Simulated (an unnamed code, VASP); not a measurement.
# Cross-check of GeS between VASP and the unnamed code, part 2 of 2

One calculation is typed for both programs; each brings its own data sets. How far apart do they land? Of the first pair: The structure shown is the start of the unnamed-code relaxation below; VASP solves that cell, so the two are compared at the walk's first step.

VASP 6.6.1 and the unnamed code.

So far: The starting structure; the unnamed code: relaxation, PBEsol with D3(BJ); VASP: single point, PBEsol with D3(BJ), start cell, pair 1.

## (3) VASP: single point, PBEsol with D3(BJ), start cell, pair 1 (continued)

Level of this step: PBEsol with D3(BJ); plane waves and PAW (S, Ge_d) (VASP).

Numbers of over 12 decimals in the logs are rounded to 6 here.

Parts of OUTCAR (step 3):

```text
ion  position               nearest neighbor table
   1  0.854  0.250  0.493-   7 2.46   8 2.46   8 2.46
   2  0.646  0.750  0.993-   8 2.46   7 2.46   7 2.46
   3  0.354  0.250  0.007-   5 2.46   6 2.46   6 2.46
   4  0.146  0.750  0.507-   6 2.46   5 2.46   5 2.46
   5  0.117  0.250  0.115-   3 2.46   4 2.46   4 2.46
   6  0.383  0.750  0.615-   4 2.46   3 2.46   3 2.46
   7  0.617  0.250  0.385-   1 2.46   2 2.46   2 2.46
   8  0.883  0.750  0.885-   2 2.46   1 2.46   1 2.46

  LATTYP: Found a simple orthorhombic cell.
 ALAT       =     3.6754900000
 B/A-ratio  =     1.1131062797
 C/A-ratio  =     2.7824681879

 Subroutine GETGRP returns: Found  8 space group operations
 (whereof  2 operations were pure point group operations)

The static configuration has the point symmetry S_2 .
 The point group associated with its full space group is D_2h.

 Found    405 irreducible k-points:

   k-points           NKPTS =    405   k-points in BZ     NKDIM =    405   number of bands    NBANDS=     49

   dimension x,y,z NGX =    70 NGY =   24 NGZ =   28
   dimension x,y,z NGXF=   140 NGYF=   48 NGZF=   56

   ENCUT  =  410.0 eV  30.13 Ry    5.49 a.u.  16.88  6.07  6.75*2*pi/ulx,y,z

   NELECT =      80.0000    total number of electrons

 k-points in reciprocal lattice and weights: Automatic mesh
   0.00000000  0.00000000  0.00000000       0.000
   0.12500000  0.00000000  0.00000000       0.001
   0.25000000  0.00000000  0.00000000       0.001
   0.37500000  0.00000000  0.00000000       0.001
   0.50000000  0.00000000  0.00000000       0.000
   0.00000000  0.06250000  0.00000000       0.001
   0.12500000  0.06250000  0.00000000       0.002
   0.25000000  0.06250000  0.00000000       0.002
   0.37500000  0.06250000  0.00000000       0.002
[...]
0.37500000  0.50000000  0.50000000       0.001
   0.50000000  0.50000000  0.50000000       0.000

 average (electrostatic) potential at core
       1 -85.9637       2 -85.9637       3 -85.9637       4 -85.9637       5 -73.1881
       6 -73.1882       7 -73.1881       8 -73.1881

 E-fermi :   6.0628

 k-point     1 :       0.0000    0.0000    0.0000
  band No.  band energies     occupation
    ...
     36       3.5221      2.00000
     37       3.9079      2.00000
     38       4.6124      2.00000
     39       4.7306      2.00000
     40       5.3541      2.00000
     41       6.4090      0.00000
     42       8.3626      0.00000
     43       8.5032      0.00000
     44       8.7244      0.00000
     45       8.8594      0.00000
    ...

 k-point     2 :       0.1250    0.0000    0.0000
  band No.  band energies     occupation
    ...
     36       3.4829      2.00000
     37       3.8835      2.00000
     38       4.3658      2.00000
     39       4.7657      2.00000
     40       5.3440      2.00000
     41       6.6961      0.00000
     42       8.2715      0.00000
     43       8.4006      0.00000
     44       8.7825      0.00000
     45       8.9796      0.00000
    ...

 k-point     3 :       0.2500    0.0000    0.0000
  band No.  band energies     occupation
    ...
     36       3.3799      2.00000
     37       3.8127      2.00000
     38       3.8901      2.00000
     39       4.8608      2.00000
     40       5.3080      2.00000
     41       7.2881      0.00000
     42       8.1354      0.00000
     43       8.2399      0.00000
     44       8.7971      0.00000
     45       9.2043      0.00000
    ...

 Edisp (eV)   -2.26587

  Total      -2.20312    -2.29532    -2.08750     0.00000    -0.00000     0.00000
  in kB     -22.95280   -23.91343   -21.74822     0.00000    -0.00000     0.00000
  external pressure =      -22.87 kB  Pullay stress =        0.00 kB

  energy-cutoff  :      410.00
  volume of cell :      153.78
      direct lattice vectors                 reciprocal lattice vectors
    10.226934000  0.000000000  0.000000000     0.097781016  0.000000000  0.000000000
     0.000000000  3.675490000  0.000000000     0.000000000  0.272072567  0.000000000
     0.000000000  0.000000000  4.091211000     0.000000000  0.000000000  0.244426406

 POSITION                                       TOTAL-FORCE (eV/Angst)
 -----------------------------------------------------------------------------------
      8.73050      0.91887      2.01518        -0.061539      0.000000      0.068558
      6.60990      2.75662      4.06078         0.061539      0.000000      0.068558
      3.61703      0.91887      0.03043        -0.061539      0.000000     -0.068558
      1.49643      2.75662      2.07603         0.061539      0.000000     -0.068558
      1.20101      0.91887      0.47060         0.108271      0.000000      0.078470
      3.91245      2.75662      2.51621        -0.108271      0.000000      0.078470
      6.31448      0.91887      1.57500         0.108271      0.000000     -0.078470
      9.02592      2.75662      3.62061        -0.108271      0.000000     -0.078470
 -----------------------------------------------------------------------------------
    total drift:                               -0.002146     -0.000078      0.001588

  FREE ENERGIE OF THE ION-ELECTRON SYSTEM (eV)
  ---------------------------------------------------
  free  energy   TOTEN  =       -41.9228168257 eV

  energy  without entropy=      -41.9228168257  energy(sigma->0) =      -41.92281683

 total charge
# of ion       s       p       d       tot
------------------------------------------
    1        1.350   2.315   0.000   3.666
    2        1.350   2.315   0.000   3.666
    3        1.350   2.315   0.000   3.666
    4        1.350   2.315   0.000   3.666
    5        1.306   0.804  10.047  12.157
    6        1.306   0.804  10.047  12.157
    7        1.306   0.804  10.047  12.157
    8        1.306   0.804  10.047  12.157
--------------------------------------------------
tot         10.625  12.477  40.190  63.291

[... 3 further parts left out ...]
```

The gap is read on the k-mesh alone, so it is an upper bound where the band edges lie off the mesh. The PAW data sets were made with PBE, which is usual practice but a small mismatch for other functionals.

## (4) Side by side

Known differences besides the potentials themselves: the cutoff is 420 eV in the unnamed code and 410 eV in VASP; the unnamed code makes its cores anew for this functional, VASP keeps those of its PBE data sets. Total energies have different zeros and are not compared.

Forces (eV/Å; atoms numbered as in POSCAR):

```csv
atom,"unnamed code x, y, z","VASP x, y, z"
S1,"-0.062, 0.000, 0.069","-0.062, 0.000, 0.069"
S2,"0.062, 0.000, 0.069","0.062, 0.000, 0.069"
S3,"-0.062, 0.000, -0.069","-0.062, 0.000, -0.069"
S4,"0.062, 0.000, -0.069","0.062, 0.000, -0.069"
Ge5,"0.106, 0.000, 0.081","0.108, 0.000, 0.078"
Ge6,"-0.106, 0.000, 0.081","-0.108, 0.000, 0.078"
Ge7,"0.106, 0.000, -0.081","0.108, 0.000, -0.078"
Ge8,"-0.106, 0.000, -0.081","-0.108, 0.000, -0.078"
```

The forces differ by 1.5 meV/Å r.m.s., which is 2.2 % of the r.m.s. force of 0.066 eV/Å (both taken over all components).

## (5) the unnamed code: relaxation, PBEsol with D3(BJ)

This run makes the geometry at which the two programs are then compared.

The structure compared here is the end of the unnamed-code relaxation.

This is the run of step 2 again, met here at its other cell.

## (6) VASP: single point, PBEsol with D3(BJ), cell relaxed in part, pair 2

The same cell, functional, mesh and smearing now go to VASP, with its own data sets.

Contents of INCAR:

```
SYSTEM = GeS
PREC = Accurate
ENCUT = 500
EDIFF = 1E-06
NELM = 120
ISMEAR = 0
SIGMA = 0.02
LREAL = .FALSE.
ALGO = Normal
GGA = PS
IVDW = 12
NBANDS = 49
LORBIT = 11
LWAVE = .FALSE.
LCHARG = .FALSE.
ISIF = 2
LASPH = .TRUE.
GGA_COMPAT = .FALSE.
EFERMI = MIDGAP
KPAR = 2
```

Contents of POSCAR:

```
GeS
1.0
   10.2312291312      0.0000000000      0.0000000000
    0.0000000000      3.6569245077      0.0000000000
    0.0000000000      0.0000000000      4.1102548361
S Ge
4 4
Direct
    0.8530479134      0.2500000000      0.4936404242
    0.6469520866      0.7500000000      0.9936404242
    0.3530479134      0.2500000000      0.0063595758
    0.1469520866      0.7500000000      0.5063595758
    0.1186515113      0.2500000000      0.1180667750
    0.3813484887      0.7500000000      0.6180667750
    0.6186515113      0.2500000000      0.3819332250
    0.8813484887      0.7500000000      0.8819332250
```

Contents of KPOINTS:

```
Automatic mesh
0
Gamma
8 16 16
0 0 0
```

Potentials, in the order of the species: S and Ge_d (PBE family, release 64).

Run with:

```
mpirun -np 2 vasp_std
```

What it wrote:

```text
[banner, memory and clock lines left out]
running    2 mpi-ranks, on    1 nodes
[...]
[... a notice as in an earlier step ...]

 LDA part: xc-table for (Slater+PW92), standard interpolation
 POSCAR, INCAR and KPOINTS ok, starting setup
[...]
entering main loop
       N       E                     dE             d eps       ncg     rms          rms(c)
DAV:   1     0.927925133169E+03    0.92793E+03   -0.35267E+04 50127   0.367E+03
DAV:   2     0.149916421468E+03   -0.77801E+03   -0.74458E+03 39706   0.989E+02
DAV:   3    -0.245538341702E+02   -0.17447E+03   -0.16616E+03 45126   0.235E+02
DAV:   4    -0.397561344814E+02   -0.15202E+02   -0.14901E+02 48729   0.745E+01
[...]
DAV:  11    -0.396652844568E+02   -0.15182E-04   -0.49065E-05 52010   0.449E-02    0.159E-02
DAV:  12    -0.396652834486E+02    0.10082E-05   -0.11453E-05 44634   0.170E-02    0.576E-03
DAV:  13    -0.396652836359E+02   -0.18737E-06   -0.17574E-06 30180   0.109E-02
   1 F= -.41932823E+02 E0= -.41932823E+02  d E =-.607069-148
```

From OUTCAR (step 6):

```text
 Edisp (eV)   -2.26754

  Total      -1.34267    -1.36315    -1.30301     0.00000     0.00000     0.00000
  in kB     -13.98834   -14.20176   -13.57516     0.00000     0.00000     0.00000
  external pressure =      -13.92 kB  Pullay stress =        0.00 kB

 POSITION                                       TOTAL-FORCE (eV/Angst)
 -----------------------------------------------------------------------------------
      8.72773      0.91423      2.02899         0.000195      0.000000     -0.000690
      6.61912      2.74269      4.08412        -0.000195      0.000000     -0.000690
      3.61211      0.91423      0.02614         0.000195      0.000000      0.000690
      1.50350      2.74269      2.08127        -0.000195      0.000000      0.000690
      1.21395      0.91423      0.48528         0.001730      0.000000     -0.003762
      3.90166      2.74269      2.54041        -0.001730      0.000000     -0.003762
      6.32957      0.91423      1.56984         0.001730     -0.000000      0.003762
      9.01728      2.74269      3.62497        -0.001730     -0.000000      0.003762
 -----------------------------------------------------------------------------------
    total drift:                                0.000000     -0.000000     -0.000000

  FREE ENERGIE OF THE ION-ELECTRON SYSTEM (eV)
  ---------------------------------------------------
  free  energy   TOTEN  =       -41.9328233053 eV

  energy  without entropy=      -41.9328233053  energy(sigma->0) =      -41.93282331

[... 1 part as in an earlier step ...]

[... 2 further parts left out ...]
[key lines of the parts left out:]
E-fermi :   6.0919
```

The run ends at a pressure of -1.39 GPa, with forces up to 0.0041 eV/Å.

## (7) Side by side

What differs besides the data sets and the points named for the pairs above, as far as they apply: the cutoff is 420 eV in the unnamed code and 500 eV in VASP; the unnamed code's pressure holds a Pulay correction, VASP's none. Total energies have different zeros and are not compared.

Both answers:

```csv
quantity,unnamed code,VASP,difference
pressure (GPa),-1.30,-1.39,+0.09
gap on the k mesh (eV),0.732,0.727,+0.005
```

The largest component of a force difference here is 4 meV/Å. A gap on the mesh is an upper bound, since the band edges may lie between its points.

## (8) Outcome

```yaml
r_m_s_force_difference_single_point_pbesol_with_d3_bj_start_cell_pair_1: 1.5 meV/Å
difference_in_gap_on_the_k_mesh_single_point_pbesol_with_d3_bj_cell_relaxed_in_part_pair_2: 0.0049 eV
```

The r.m.s. force difference is 1.5 meV/Å (single point, PBEsol with D3(BJ), start cell, pair 1), within the 12 meV/Å picked in this series as the mark of a large difference. Such differences can come from data sets, numerical settings and the points named under the comparisons, not from the functional's error against experiment.

[Lines on the potential files, build, host, timing and source positions are cut from VASP's logs without a mark.]

[Logs are printed without paths, hosts, clocks, repeated set-up lines and the standing remarks that a program may print on its own settings, such as how far it seeks lower states.]

[Hosts, paths, dates, database ids (printed as entryN), source tags and the programs' standing remarks are cut or masked in the printed files.]

[VASP runs that did not converge can be left out without a line of their own.]
